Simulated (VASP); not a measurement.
# ZrTiN2 (P4/mmm) in VASP: a series of runs

The runs below take ZrTiN2 through single point, with PBEsol.

Everything below comes from runs of VASP 6.6.1. Logs are shortened: lines on timing, memory, paths and dates and some standing lists are left out, and cuts for length are marked.

## (1) The cell of the first run

Symmetry: P4/mmm, No. 123, tetragonal system. Conventional cell: a = 3.116 Å, b = 3.116 Å, c = 4.372 Å, α = 90.00°, β = 90.00°, γ = 90.00°. Within 2.9 Å of Zr (site symmetry 4/mmm) lie 6 N at 2.19 to 2.20 Å. Within 2.9 Å of Ti (site symmetry 4/mmm) lie 6 N at 2.19 to 2.20 Å. Within 2.9 Å of N (site symmetry 4/mmm) lie 2 Zr at 2.19 Å and 4 Ti at 2.20 Å. N (site symmetry 4/mmm) has 2 Ti at 2.19 Å and 4 Zr at 2.20 Å within 2.9 Å.

## (2) Single point, PBEsol

Contents of INCAR:

```
SYSTEM = ZrTiN2
PREC     = Accurate       ! precision mode
ENCUT    = 600            ! plane-wave cutoff, eV
EDIFF    = 1E-6           ! SCF threshold, eV
ISMEAR   = 1              ! smearing method
SIGMA    = 0.1            ! smearing width, eV
LREAL    = .FALSE.        ! projectors in reciprocal space
LASPH    = .TRUE.         ! aspherical terms in the spheres
NELM     = 120            ! most SCF steps
ALGO     = Normal         ! electronic algorithm
ISIF     = 2              ! what is computed and relaxed
LWAVE    = .FALSE.        ! write WAVECAR
LCHARG   = .FALSE.        ! write CHGCAR
GGA      = PS             ! functional
NBANDS   = 25             ! bands
GGA_COMPAT= .FALSE.
```

Contents of KPOINTS:

```
Automatic mesh
0
G
  7 7 5
  0 0 0
```

Contents of POSCAR:

```
ZrTiN2
1.0
    3.1156922601      0.0000000000      0.0000000000
    0.0000000000      3.1156922601      0.0000000000
    0.0000000000      0.0000000000      4.3722691639
Zr Ti N
1 1 2
Direct
    0.0000000000      0.0000000000      0.0000000000
    0.5000000000      0.5000000000      0.5000000000
    0.0000000000      0.0000000000      0.5000000000
    0.5000000000      0.5000000000      0.0000000000
```

Potentials or basis: VASP PAW PBE potentials, release 64 (Zr_sv, Ti_sv, N).

Launch:

```
> cat potpaw_PBE.64/Zr_sv/POTCAR potpaw_PBE.64/Ti_sv/POTCAR potpaw_PBE.64/N/POTCAR > POTCAR
> mpirun -np 1 vasp_std > vasp.out
```

OUTCAR:

```text
SYSTEM = ZrTiN2
   PREC = Accurate
   ENCUT = 600
   EDIFF = 1E-6
   ISMEAR = 1
   LREAL = .FALSE.
   LASPH = .TRUE.
   NELM = 120
   ISIF = 2
   GGA = PS

 ion  position               nearest neighbor table
   1  0.000  0.000  0.000-   3 2.19   3 2.19   4 2.20   4 2.20   4 2.20   4 2.20   2 3.10   2 3.10
                             2 3.10   2 3.10   2 3.10   2 3.10   2 3.10   2 3.10
   2  0.500  0.500  0.500-   4 2.19   4 2.19   3 2.20   3 2.20   3 2.20   3 2.20   1 3.10   1 3.10
                             1 3.10   1 3.10   1 3.10   1 3.10   1 3.10   1 3.10
   3  0.000  0.000  0.500-   1 2.19   1 2.19   2 2.20   2 2.20   2 2.20   2 2.20
   4  0.500  0.500  0.000-   2 2.19   2 2.19   1 2.20   1 2.20   1 2.20   1 2.20

  LATTYP: Found a simple tetragonal cell.
 ALAT       =     3.1156922601
 C/A-ratio  =     1.4033058463

  Lattice vectors:

 A1 = (   3.1156922601,   0.0000000000,   0.0000000000)
 A2 = (   0.0000000000,   3.1156922601,   0.0000000000)
 A3 = (   0.0000000000,   0.0000000000,   4.3722691639)

Analysis of symmetry for initial positions (statically):
=====================================================================
 Subroutine PRICEL returns:
 Original cell was already a primitive cell.

 Routine SETGRP: Setting up the symmetry group for a
 simple tetragonal supercell.

 Subroutine GETGRP returns: Found 16 space group operations
 (whereof 16 operations were pure point group operations)
 out of a pool of 16 trial point group operations.

The static configuration has the point symmetry D_4h.

Analysis of symmetry for dynamics (positions and initial velocities):
=====================================================================
 Subroutine PRICEL returns:
 Original cell was already a primitive cell.

 Routine SETGRP: Setting up the symmetry group for a
 simple tetragonal supercell.

 Subroutine GETGRP returns: Found 16 space group operations
 (whereof 16 operations were pure point group operations)
 out of a pool of 16 trial point group operations.

The dynamic configuration has the point symmetry D_4h.

 Subroutine INISYM returns: Found 16 space group operations
 (whereof 16 operations are pure point group operations),
 and found     1 'primitive' translations

----------------------------------------------------------------------------------------

                                     Primitive cell

  volume of cell :      42.4440

  direct lattice vectors                    reciprocal lattice vectors
     3.115692260  0.000000000  0.000000000     0.320955960  0.000000000  0.000000000
     0.000000000  3.115692260  0.000000000     0.000000000  0.320955960  0.000000000
     0.000000000  0.000000000  4.372269164     0.000000000  0.000000000  0.228714190

  length of vectors
     3.115692260  3.115692260  4.372269164     0.320955960  0.320955960  0.228714190

  position of ions in fractional coordinates (direct lattice)
     0.000000000  0.000000000  0.000000000
     0.500000000  0.500000000  0.500000000
     0.000000000  0.000000000  0.500000000
     0.500000000  0.500000000  0.000000000

  ion indices of the primitive-cell ions
   primitive index   ion index
                 1           1
                 2           2
                 3           3
                 4           4

----------------------------------------------------------------------------------------

 KPOINTS: Automatic mesh

Automatic generation of k-mesh.
 Grid dimensions read from file:
 generate k-points for:    7    7    5

 Generating k-lattice:

  Cartesian coordinates                     Fractional coordinates (reciprocal lattice)
     0.045850851  0.000000000  0.000000000     0.142857143  0.000000000  0.000000000
     0.000000000  0.045850851  0.000000000     0.000000000  0.142857143  0.000000000
     0.000000000  0.000000000  0.045742838     0.000000000  0.000000000  0.200000000

  Length of vectors
     0.045850851  0.045850851  0.045742838

  Shift w.r.t. Gamma in fractional coordinates (k-lattice)
     0.000000000  0.000000000  0.000000000

 Subroutine IBZKPT returns following result:
 ===========================================

 Found     30 irreducible k-points:

 Following reciprocal coordinates:
            Coordinates               Weight
  0.000000  0.000000  0.000000      1.000000
  0.142857  0.000000  0.000000      4.000000
  0.285714  0.000000  0.000000      4.000000
  0.428571  0.000000  0.000000      4.000000
  0.142857  0.142857  0.000000      4.000000
  0.285714  0.142857  0.000000      8.000000
[... 16 lines left out ...]
  0.285714  0.000000  0.400000      8.000000
  0.428571  0.000000  0.400000      8.000000
 [... further k-points ...]
   k-points           NKPTS =     30   k-points in BZ     NKDIM =     30   number of bands    NBANDS=     25
   number of dos      NEDOS =    301   number of ions     NIONS =      4
   total plane-waves  NPLWV =  28224
   dimension x,y,z NGX =    28 NGY =   28 NGZ =   36
   dimension x,y,z NGXF=    56 NGYF=   56 NGZF=   72
   ions per type =               1   1   2
   NGX,Y,Z   is equivalent  to a cutoff of  14.94, 14.94, 13.69 a.u.
   NGXF,Y,Z  is equivalent  to a cutoff of  29.88, 29.88, 27.38 a.u.
 SYSTEM =  ZrTiN2
   PREC   = accura    normal or accurate (medium, high low for compatibility)
   ISTART =      0    job   : 0-new  1-cont  2-samecut
   ICHARG =      2    charge: 1-file 2-atom 10-const
   ISPIN  =      1    spin polarized calculation?
   LNONCOLLINEAR =      F non collinear calculations
   LSORBIT =      F    spin-orbit coupling
   LASPH  =      T    aspherical Exc in radial PAW
   ENCUT  =  600.0 eV  44.10 Ry    6.64 a.u.   6.22  6.22  8.73*2*pi/ulx,y,z
   NELM   =    120;   NELMIN=  2; NELMDL= -5     # of ELM steps
   EDIFF  = 0.1E-05   stopping-criterion for ELM
   LREAL  =      F    real-space projection
   EDIFFG = 0.1E-04   stopping-criterion for IOM
   NSW    =      0    number of steps for IOM
   IBRION =     -1    ionic relax: 0-MD 1-quasi-New 2-CG
   NFREE  =      0    steps in history (QN), initial steepest desc. (CG)
   ISIF   =      2    stress and relaxation
   ISYM   =      2    0-nonsym 1-usesym 2-fastsym
   POTIM  = 0.5000    time-step for ionic-motion
   TEBEG  =    0.0;   TEEND  =   0.0 temperature during run
   PSTRESS=    0.0 pullay stress
   NELECT =      34.0000    total number of electrons
   NUPDOWN=      -1.0000    fix difference up-down
   EMIN   =  10.00;   EMAX   =-10.00  energy-range for DOS
   EFERMI =   0.00;   METHOD = LEGACY
   ISMEAR =     1;   SIGMA  =   0.10  broadening in eV -4-tet -1-fermi 0-gaus
   EFERMI_NEDOS =   21; number of points for ismear=-14 and -15
   IALGO  =     38    algorithm
   IMIX   =      4    mixing-type and parameters
     AMIX     =   0.40;   BMIX     =  1.00
     AMIX_MAG =   1.60;   BMIX_MAG =  1.00
  volume/ion in A,a.u.               =      10.61        71.61
  Fermi-wavevector in a.u.,A,eV,Ry     =   1.520416  2.873170 31.452115  2.311665
  Thomas-Fermi vector in A             =   2.629270
   LORBIT       =      0    0 simple, 1 ext, 2 COOP (PROOUT), +10 PAW based schemes
   GGA     = PS    functional components
   LHFCALC =     F    Hartree Fock is set to
   AEXX    =    0.0000 exact exchange contribution
   IVDW    =     0    specifies the selected vdW correction
   LEPSILON=     F    determine dielectric tensor
   LRPA    =     F    only Hartree local field effects (RPA)
 non-spin polarized calculation
 Methfessel and Paxton  Order N= 1 SIGMA  =   0.10
  energy-cutoff  :      600.00
  volume of cell :       42.44
 maximum number of plane-waves:      1449
 NGX is ok and might be reduce to    28
   NGX = 13   NGY = 13   NGZ = 17

 number of electron      33.9999998 magnetization

 Free energy of the ion-electron system (eV)
  ---------------------------------------------------
  ext. energy  EPLUGINS =         0.00000000
  ---------------------------------------------------
  free energy    TOTEN  =       -42.00672328 eV

  energy without entropy =      -42.00796934  energy(sigma->0) =      -42.00713863

 E-fermi :  11.8204     XC(G=0): -13.0019

 val. band max:       11.7839159997   @ k =   0.2857   0.0000   0.0000
 cond. band min:      11.8559372809   @ k =   0.2857   0.0000   0.4000
 fundamental gap:      0.0720212812
 Fermi energy:        11.8204227062

 k-point     1 :       0.0000    0.0000    0.0000
  band No.  band energies     occupation
      1     -45.8877      2.00000
      2     -37.2031      2.00000
      3     -22.3002      2.00000
      4     -22.1742      2.00000
      5     -22.1742      2.00000
      6     -15.5163      2.00000
[... 17 lines left out ...]
     24      15.4630      0.00000
     25      15.4630      0.00000

 k-point     2 :       0.1429    0.0000    0.0000
  band No.  band energies     occupation
      1     -45.8838      2.00000
      2     -37.1881      2.00000
      3     -22.2935      2.00000
      4     -22.2197      2.00000
      5     -22.1681      2.00000
      6     -15.5039      2.00000
[... 17 lines left out ...]
     24      15.2958      0.00000
     25      16.2088      0.00000

 k-point     3 :       0.2857    0.0000    0.0000
  band No.  band energies     occupation
      1     -45.8749      2.00000
      2     -37.1543      2.00000
      3     -22.3205      2.00000
      4     -22.2786      2.00000
      5     -22.1544      2.00000
      6     -15.7358      2.00000
[... 552 lines left out ...]
 k-point    23 :       0.2857    0.0000    0.4000
  band No.  band energies     occupation
      1     -45.8745      2.00000
      2     -37.1534      2.00000
      3     -22.3281      2.00000
      4     -22.2931      2.00000
      5     -22.1532      2.00000
      6     -15.7077      2.00000
[... 17 lines left out ...]
     24      15.9976      0.00000
     25      18.3923      0.00000

 k-point    24 :       0.4286    0.0000    0.4000
  band No.  band energies     occupation
      1     -45.8674      2.00000
      2     -37.1252      2.00000
      3     -22.4122      2.00000
      4     -22.2910      2.00000
      5     -22.1426      2.00000
      6     -16.0133      2.00000
[... 17 lines left out ...]
     24      16.6834      0.00000
     25      17.3590      0.00000

 [... further k-points ...]

------------------------ aborting loop because EDIFF is reached ----------------------------------------

  FORCE on cell =-STRESS in cart. coord.  units (eV):
  Direction    XX          YY          ZZ          XY          YZ          ZX
  --------------------------------------------------------------------------------------
  -------------------------------------------------------------------------------------
  Total        0.6496591      0.6496591      0.5777494      0.0000000     -0.0000000     -0.0000000
  in kB       24.5233688     24.5233688     21.8089162      0.0000000     -0.0000000     -0.0000000
  external PRESSURE =      23.6185513 kB  Pullay stress =       0.0000000 kB

 VOLUME and BASIS-vectors are now :
 -----------------------------------------------------------------------------
  energy-cutoff  :      600.00
  volume of cell :       42.44
      direct lattice vectors                 reciprocal lattice vectors
     3.115692260  0.000000000  0.000000000     0.320955960  0.000000000  0.000000000
     0.000000000  3.115692260  0.000000000     0.000000000  0.320955960  0.000000000
     0.000000000  0.000000000  4.372269164     0.000000000  0.000000000  0.228714190

 POSITION                                       TOTAL-FORCE (eV/Angst)
 -----------------------------------------------------------------------------------
      0.00000      0.00000      0.00000         0.000000      0.000000      0.000000
      1.55785      1.55785      2.18613         0.000000      0.000000      0.000000
      0.00000      0.00000      2.18613         0.000000      0.000000      0.000000
      1.55785      1.55785      0.00000         0.000000      0.000000      0.000000
 -----------------------------------------------------------------------------------
    total drift:                                0.000000      0.000000      0.000000

  FREE ENERGIE OF THE ION-ELECTRON SYSTEM (eV)
  ---------------------------------------------------
  free  energy   TOTEN  =       -42.0067232813 eV

  energy  without entropy=      -42.0079693383  energy(sigma->0) =      -42.00713863
```

Run time: 66 s. Hardware: 1 thread of Intel Xeon (Emerald Rapids), shared host; peak memory 0.19 GiB.

Results:

* Free energy: -42.0067 eV
* Pressure: 2.4 GPa
* Band gap on the k mesh: zero (bands 17 and 18 overlap by 3.37 eV)

Levels at points of the mesh, in eV from the Fermi level:
```csv
k point,band 13,band 14,band 15,band 16,band 17,band 18,band 19,band 20,band 21,band 22
"(0.00, 0.00, 0.00)",-3.22,-3.22,-2.44,-2.44,-2.33,-0.63,-0.63,-0.53,0.61,0.81
```

Caveat: the PAW data sets were made with another functional, which shifts forces and pressure a little.

## (3) Single point, PBEsol

This run uses another cell than the first one, of 10.40 Å³/atom.

Contents of INCAR:

```
  PREC = Accurate
  ENCUT = 600
  EDIFF = 1E-6
  ISMEAR = 1
  SIGMA = 0.1
  LREAL = F
  LASPH = T
  NELM = 120
  ALGO = Normal
  ISIF = 2
  LWAVE = F
  LCHARG = F
  GGA = PS
  NBANDS = 25
  GGA_COMPAT = F
```

Contents of KPOINTS:

```
Automatic mesh
0
Gamma
  7 7 5
```

Contents of POSCAR:

```
ZrTiN2
1.0
    3.0944883094      0.0000000000      0.0000000000
    0.0000000000      3.0944883094      0.0000000000
    0.0000000000      0.0000000000      4.3436289763
Zr Ti N
1 1 2
Direct
    0.0000000000      0.0000000000      0.0000000000
    0.5000000000      0.5000000000      0.5000000000
    0.0000000000      0.0000000000      0.5000000000
    0.5000000000      0.5000000000      0.0000000000
```

Potentials or basis: VASP PAW PBE potentials, release 64 (Zr_sv, Ti_sv, N).

Launch:

```
> cat potpaw_PBE.64/Zr_sv/POTCAR potpaw_PBE.64/Ti_sv/POTCAR potpaw_PBE.64/N/POTCAR > POTCAR
> mpirun -np 1 vasp_std > vasp.out
```

Wall time 60 s (1 thread of Intel Xeon 8481C, shared host); peak memory 0.19 GiB.

The run converged. Its results:

| Property | Result |
| --- | --- |
| Free energy | -41.9769 eV |
| Pressure | 8.4 GPa |
| Band gap on the k mesh | zero (bands 17 and 18 overlap by 3.44 eV) |

Stress tensor (GPa, compression positive):
```
8.48 0.00 0.00
0.00 8.48 0.00
0.00 0.00 8.20
```

Levels at points of the mesh, in eV from the Fermi level:
| k point | band 15 | band 16 | band 17 | band 18 | band 19 | band 20 |
| --- | --- | --- | --- | --- | --- | --- |
| (0.00, 0.00, 0.00) | -2.47 | -2.47 | -2.36 | -0.65 | -0.65 | -0.55 |

Caveat: the cell stands under pressure; the PAW data sets were made with another functional, which shifts forces and pressure a little.

## (4) Single point, PBEsol

This run uses another cell than the first one, of 10.69 Å³/atom.

Contents of INCAR:

```
ALGO = Normal
EDIFF = 1E-6
ENCUT = 600
GGA = PS
GGA_COMPAT = F
ISIF = 2
ISMEAR = 1
LASPH = T
LCHARG = F
LREAL = F
LWAVE = F
NBANDS = 25
NELM = 120
PREC = Accurate
SIGMA = 0.1
```

Contents of KPOINTS:

```
k-points
0
Gamma
  7 7 5
```

Contents of POSCAR:

```
ZrTiN2
1.0
    3.1232243574      0.0000000000      0.0000000000
    0.0000000000      3.1232243574      0.0000000000
    0.0000000000      0.0000000000      4.3824088272
Zr Ti N
1 1 2
Direct
    0.0000000000      0.0000000000      0.0000000000
    0.5000000000      0.5000000000      0.5000000000
    0.0000000000      0.0000000000      0.5000000000
    0.5000000000      0.5000000000      0.0000000000
```

Launch:

```
> cat potpaw_PBE.64/Zr_sv/POTCAR potpaw_PBE.64/Ti_sv/POTCAR potpaw_PBE.64/N/POTCAR > POTCAR
> mpirun -np 1 vasp_std > vasp.out
```

It took 47 s on 1 thread of Intel Xeon 8481C, shared host; peak memory 0.2 GiB.

Results (log left out):

```yaml
Free_energy: -42.0098 eV
Pressure: 0.3 GPa
Band_gap_on_the_k_mesh: zero (bands 17 and 18 overlap by 3.34 eV)
```

Stress tensor (GPa, compression positive):
```
0.39 0.00 0.00
0.00 0.39 0.00
0.00 0.00 0.13
```

Levels at points of the mesh, in eV from the Fermi level:
| k point | band 15 | band 16 | band 17 | band 18 | band 19 | band 20 |
| --- | --- | --- | --- | --- | --- | --- |
| (0.00, 0.00, 0.00) | -2.43 | -2.43 | -2.33 | -0.62 | -0.62 | -0.52 |

Caveat: the PAW data sets were made with another functional, which shifts forces and pressure a little.

## (5) Summary

```csv
cell,gap on the mesh (eV),pressure (GPa)
"a = 3.116, b = 3.116, c = 4.372 Å, 4 atoms",none,2.4
"a = 3.094, b = 3.094, c = 4.344 Å, 4 atoms",none,8.4
"a = 3.123, b = 3.123, c = 4.382 Å, 4 atoms",none,0.3
```

Alike in all rows: task single point; level PBEsol; potentials or basis VASP PAW PBE potentials, release 64 (Zr_sv, Ti_sv, N); no spin polarisation; k mesh 7 × 7 × 5; cutoff (eV) 600; smearing methfessel-paxton 0.1 eV.

Caveats: the PAW data sets were made with another functional, which shifts forces and pressure a little; the cell stands under pressure (at least some runs).

Absolute energies hang on the potentials; compare differences alone.

The gap in the log of VASP goes by the Fermi energy; the results here count the filled bands.